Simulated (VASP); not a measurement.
# CuI (F-43m) in VASP: single point with PBE+U

Aim: the single point of CuI with PBE+U.

Everything below comes from runs of VASP 6.6.1. Logs are shortened: lines on timing, memory, paths and dates and some standing lists are left out, and cuts for length are marked.

**1. The cell of the first run**

Symmetry: F-43m, No. 216, cubic system. Conventional cell: a = 5.854 Å, b = 5.854 Å, c = 5.854 Å, α = 90.00°, β = 90.00°, γ = 90.00°. Cu (site symmetry -43m) has 4 I at 2.53 Å within 3.3 Å. I (site symmetry -43m) has 4 Cu at 2.53 Å within 3.3 Å.

**2. Single point, PBE+U, collinear spin**

INCAR reads:

```
SYSTEM = CuI
ALGO = Normal
EDIFF = 1E-6
ENCUT = 520
GGA = PE
ISIF = 2
ISMEAR = -1
ISPIN = 2
LASPH = .TRUE.
LCHARG = .FALSE.
LDAU = .TRUE.
LDAUJ = 0 0
LDAUL = 2 -1
LDAUPRINT = 1
LDAUTYPE = 2
LDAUU = 6 0
LMAXMIX = 4
LORBIT = 11
LREAL = .FALSE.
LWAVE = .FALSE.
MAGMOM = 0.3 0
NBANDS = 20
NELM = 150
PREC = Accurate
SIGMA = 0.05
```

KPOINTS reads:

```
k-points
0
G
  5 5 5
  0 0 0
```

POSCAR reads:

```
CuI
1.0
    0.0000000000      2.9268810700      2.9268810700
    2.9268810700      0.0000000000      2.9268810700
    2.9268810700      2.9268810700      0.0000000000
Cu I
1 1
Direct
    0.2500000000      0.2500000000      0.2500000000
    0.0000000000      0.0000000000      0.0000000000
```

Potentials or basis: VASP PAW PBE potentials, release 64 (Cu, I).

Run with:

```console
> cat potpaw_PBE.64/Cu/POTCAR potpaw_PBE.64/I/POTCAR > POTCAR
> mpirun -np 1 vasp_std > vasp.out
```

OUTCAR:

```text
SYSTEM = CuI
   EDIFF = 1E-6
   ENCUT = 520
   GGA = PE
   ISIF = 2
   ISMEAR = -1
   ISPIN = 2
   LASPH = .TRUE.
   LORBIT = 11
   LREAL = .FALSE.
   NELM = 150
   PREC = Accurate

 ion  position               nearest neighbor table
   1  0.250  0.250  0.250-   2 2.53   2 2.53   2 2.53   2 2.53
   2  0.000  0.000  0.000-   1 2.53   1 2.53   1 2.53   1 2.53

  LATTYP: Found a face centered cubic cell.
 ALAT       =     5.8537621400

  Lattice vectors:

 A1 = (   0.0000000000,   2.9268810700,   2.9268810700)
 A2 = (   2.9268810700,   0.0000000000,   2.9268810700)
 A3 = (   2.9268810700,   2.9268810700,   0.0000000000)

Analysis of symmetry for initial positions (statically):
=====================================================================
 Subroutine PRICEL returns:
 Original cell was already a primitive cell.

 Routine SETGRP: Setting up the symmetry group for a
 face centered cubic supercell.

 Subroutine GETGRP returns: Found 24 space group operations
 (whereof 24 operations were pure point group operations)
 out of a pool of 48 trial point group operations.

The static configuration has the point symmetry T_d .

Analysis of symmetry for dynamics (positions and initial velocities):
=====================================================================
 Subroutine PRICEL returns:
 Original cell was already a primitive cell.

 Routine SETGRP: Setting up the symmetry group for a
 face centered cubic supercell.

 Subroutine GETGRP returns: Found 24 space group operations
 (whereof 24 operations were pure point group operations)
 out of a pool of 48 trial point group operations.

The dynamic configuration has the point symmetry T_d .

Analysis of structural, dynamic, and magnetic symmetry:
=====================================================================
 Subroutine PRICEL returns:
 Original cell was already a primitive cell.

 Routine SETGRP: Setting up the symmetry group for a
 face centered cubic supercell.

 Subroutine GETGRP returns: Found 24 space group operations
 (whereof 24 operations were pure point group operations)
 out of a pool of 48 trial point group operations.

The overall configuration has the point symmetry T_d .

[... 153 lines left out ...]
  o =  0.9563  v =  0.0000 -0.3921 -0.0000  0.9199 -0.0000  0.0000  0.0000  0.0000  0.0000  0.0000      0.0000  0.0000  0.0000  0.0000  0.0000  0.0000  0.0000  0.0000  0.0000  0.0000
  o =  0.9563  v =  0.0000  0.9199  0.0000  0.3921 -0.0000  0.0000  0.0000  0.0000  0.0000  0.0000      0.0000  0.0000  0.0000  0.0000  0.0000  0.0000  0.0000  0.0000  0.0000  0.0000
  o =  0.9564  v =  0.0000  0.0000  0.0000  0.0000  0.0000  0.0000 -0.8627  0.0000  0.5057  0.0000      0.0000  0.0000  0.0000  0.0000  0.0000  0.0000  0.0000  0.0000  0.0000  0.0000
  o =  0.9564  v =  0.0000  0.0000  0.0000  0.0000  0.0000  1.0000  0.0000  0.0000  0.0000  0.0000      0.0000  0.0000  0.0000  0.0000  0.0000  0.0000  0.0000  0.0000  0.0000  0.0000
  o =  0.9564  v =  0.0000  0.0000  0.0000  0.0000  0.0000  0.0000 -0.5057  0.0000 -0.8627 -0.0000      0.0000  0.0000  0.0000  0.0000  0.0000  0.0000  0.0000  0.0000  0.0000  0.0000

 number of electron      17.9999990 magnetization      -0.0000203

 Free energy of the ion-electron system (eV)
  ---------------------------------------------------
  ext. energy  EPLUGINS =         0.00000000
  ---------------------------------------------------
  free energy    TOTEN  =        -3.86304651 eV

  energy without entropy =       -3.86304651  energy(sigma->0) =       -3.86304651

 E-fermi :   5.9808     XC(G=0):  -9.3639

 val. band max:        4.9348503777   @ k =   0.0000   0.0000   0.0000
 cond. band min:       7.2177613252   @ k =   0.0000   0.0000   0.0000
 fundamental gap:      2.2829109475
 Fermi energy:         5.9807810073

 spin component 1

 k-point     1 :       0.0000    0.0000    0.0000
  band No.  band energies     occupation
      1      -8.9450      1.00000
      2       0.5291      1.00000
      3       0.5291      1.00000
      4       0.5291      1.00000
      5       1.7753      1.00000
      6       1.7753      1.00000
[... 206 lines left out ...]
      6       1.7775      1.00000
[... 12 lines left out ...]
     19      20.6041      0.00000
     20      21.7782      0.00000
 Fermi energy:         5.9807810073

 spin component 2

 k-point     1 :       0.0000    0.0000    0.0000
  band No.  band energies     occupation
      1      -8.9450      1.00000
      2       0.5290      1.00000
      3       0.5290      1.00000
      4       0.5290      1.00000
      5       1.7751      1.00000
      6       1.7751      1.00000
[... 219 lines left out ...]
     19      20.6041      0.00000
     20      21.7781      0.00000

------------------------ aborting loop because EDIFF is reached ----------------------------------------

  FORCE on cell =-STRESS in cart. coord.  units (eV):
  Direction    XX          YY          ZZ          XY          YZ          ZX
  --------------------------------------------------------------------------------------
  -------------------------------------------------------------------------------------
  Total        2.0319603      2.0319603      2.0319603      0.0000000      0.0000000     -0.0000000
  in kB       64.9203078     64.9203078     64.9203078      0.0000000      0.0000000     -0.0000000
  external PRESSURE =      64.9203078 kB  Pullay stress =       0.0000000 kB

 VOLUME and BASIS-vectors are now :
 -----------------------------------------------------------------------------
  energy-cutoff  :      520.00
  volume of cell :       50.15
      direct lattice vectors                 reciprocal lattice vectors
     0.000000000  2.926881070  2.926881070    -0.170830310  0.170830310  0.170830310
     2.926881070  0.000000000  2.926881070     0.170830310 -0.170830310  0.170830310
     2.926881070  2.926881070  0.000000000     0.170830310  0.170830310 -0.170830310

 POSITION                                       TOTAL-FORCE (eV/Angst)
 -----------------------------------------------------------------------------------
      1.46344      1.46344      1.46344        -0.000000     -0.000000     -0.000000
      0.00000      0.00000      0.00000         0.000000      0.000000      0.000000
 -----------------------------------------------------------------------------------
    total drift:                                0.000001      0.000001      0.000001

  FREE ENERGIE OF THE ION-ELECTRON SYSTEM (eV)
  ---------------------------------------------------
  free  energy   TOTEN  =        -3.8630465142 eV

  energy  without entropy=       -3.8630465141  energy(sigma->0) =       -3.86304651

 total charge

# of ion       s       p       d       tot
------------------------------------------
    1        0.340   0.309   9.507  10.157
    2        1.490   2.821   0.055   4.366
--------------------------------------------------
tot          1.831   3.130   9.562  14.523

 magnetization (x)

# of ion       s       p       d       tot
------------------------------------------
    1        0.000  -0.000  -0.000  -0.000
    2        0.000  -0.000   0.000  -0.000
--------------------------------------------------
tot          0.000  -0.000  -0.000  -0.000
```

It took 28 s on 1 thread of AMD EPYC 7R43 (Zen 3), shared host; peak memory 0.16 GiB.

Results:

```
Free energy                                           : -3.8630 eV
Pressure                                              : 6.5 GPa
Band gap on the k mesh                                : 2.28 eV
Net moment                                            : 0.00 μB per cell
Valence electrons inside the program's atomic spheres : Cu 10.16; I 4.37
```

Eigenvalues of the final occupation matrices:
| site | spin | trace | eigenvalues |
| --- | --- | --- | --- |
| site 1 d | 1 | 4.77 | 0.95 0.95 0.96 0.96 0.96 |
| site 1 d | 2 | 4.77 | 0.95 0.95 0.96 0.96 0.96 |

Caveat: spin-orbit coupling is left out, which moves the levels of the heavy elements.
